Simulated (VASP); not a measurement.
A run of VASP 6.6.1:

Contents of INCAR:

```
SYSTEM = BeB2C2
PREC = Accurate
ENCUT = 520
EDIFF = 1E-8
ISMEAR = -1
SIGMA = 0.02
LREAL = Auto
LASPH = .TRUE.
NELM = 60
ALGO = Normal
ISIF = 2
LWAVE = .FALSE.
LCHARG = .FALSE.
GGA = PE
LEFG = .TRUE.
NBANDS = 48
```

File KPOINTS:

```
regular mesh
0
G
  5 5 6
  0 0 0
```

The input POSCAR:

```
BeB2C2
1.0
    5.4339680000      0.0000000000      0.0000000000
    0.0000000000      6.1330340000      0.0000000000
    0.0000000000      0.0000000000      4.7014960000
Be B C
4 8 8
Direct
    0.5000000000      0.7966840000      0.1836270000
    0.5000000000      0.2033160000      0.1836270000
    0.0000000000      0.7033160000      0.8163730000
    0.0000000000      0.2966840000      0.8163730000
    0.0000000000      0.5000000000      0.4785640000
    0.7483310000      0.5000000000      0.9917720000
    0.0000000000      0.0000000000      0.4992840000
    0.5000000000      0.0000000000      0.5214360000
    0.2516690000      0.5000000000      0.9917720000
    0.2483310000      0.0000000000      0.0082280000
    0.5000000000      0.5000000000      0.5007160000
    0.7516690000      0.0000000000      0.0082280000
    0.2568230000      0.0000000000      0.3398290000
    0.7431770000      0.0000000000      0.3398290000
    0.7568230000      0.5000000000      0.6601710000
    0.5000000000      0.5000000000      0.1660000000
    0.0000000000      0.0000000000      0.8340000000
    0.5000000000      0.0000000000      0.8553310000
    0.2431770000      0.5000000000      0.6601710000
    0.0000000000      0.5000000000      0.1446690000
```

Potentials or basis: VASP PAW PBE potentials, release 64 (Be, B, C).

Command:

```sh
$ cat potpaw_PBE.64/Be/POTCAR potpaw_PBE.64/B/POTCAR potpaw_PBE.64/C/POTCAR > POTCAR
$ mpirun -np 1 vasp_std > vasp.out
```

Hardware: 1 thread of Intel(R) Xeon(R) 6975P-C (Granite Rapids), with other jobs on the host.

Q: How long does it take, and how much memory?

A: It took 3.6 min on 1 thread of Intel(R) Xeon(R) 6975P-C (Granite Rapids) (shared host), peak memory 0.33 GiB. Counts: scf iterations 17, k points 36.
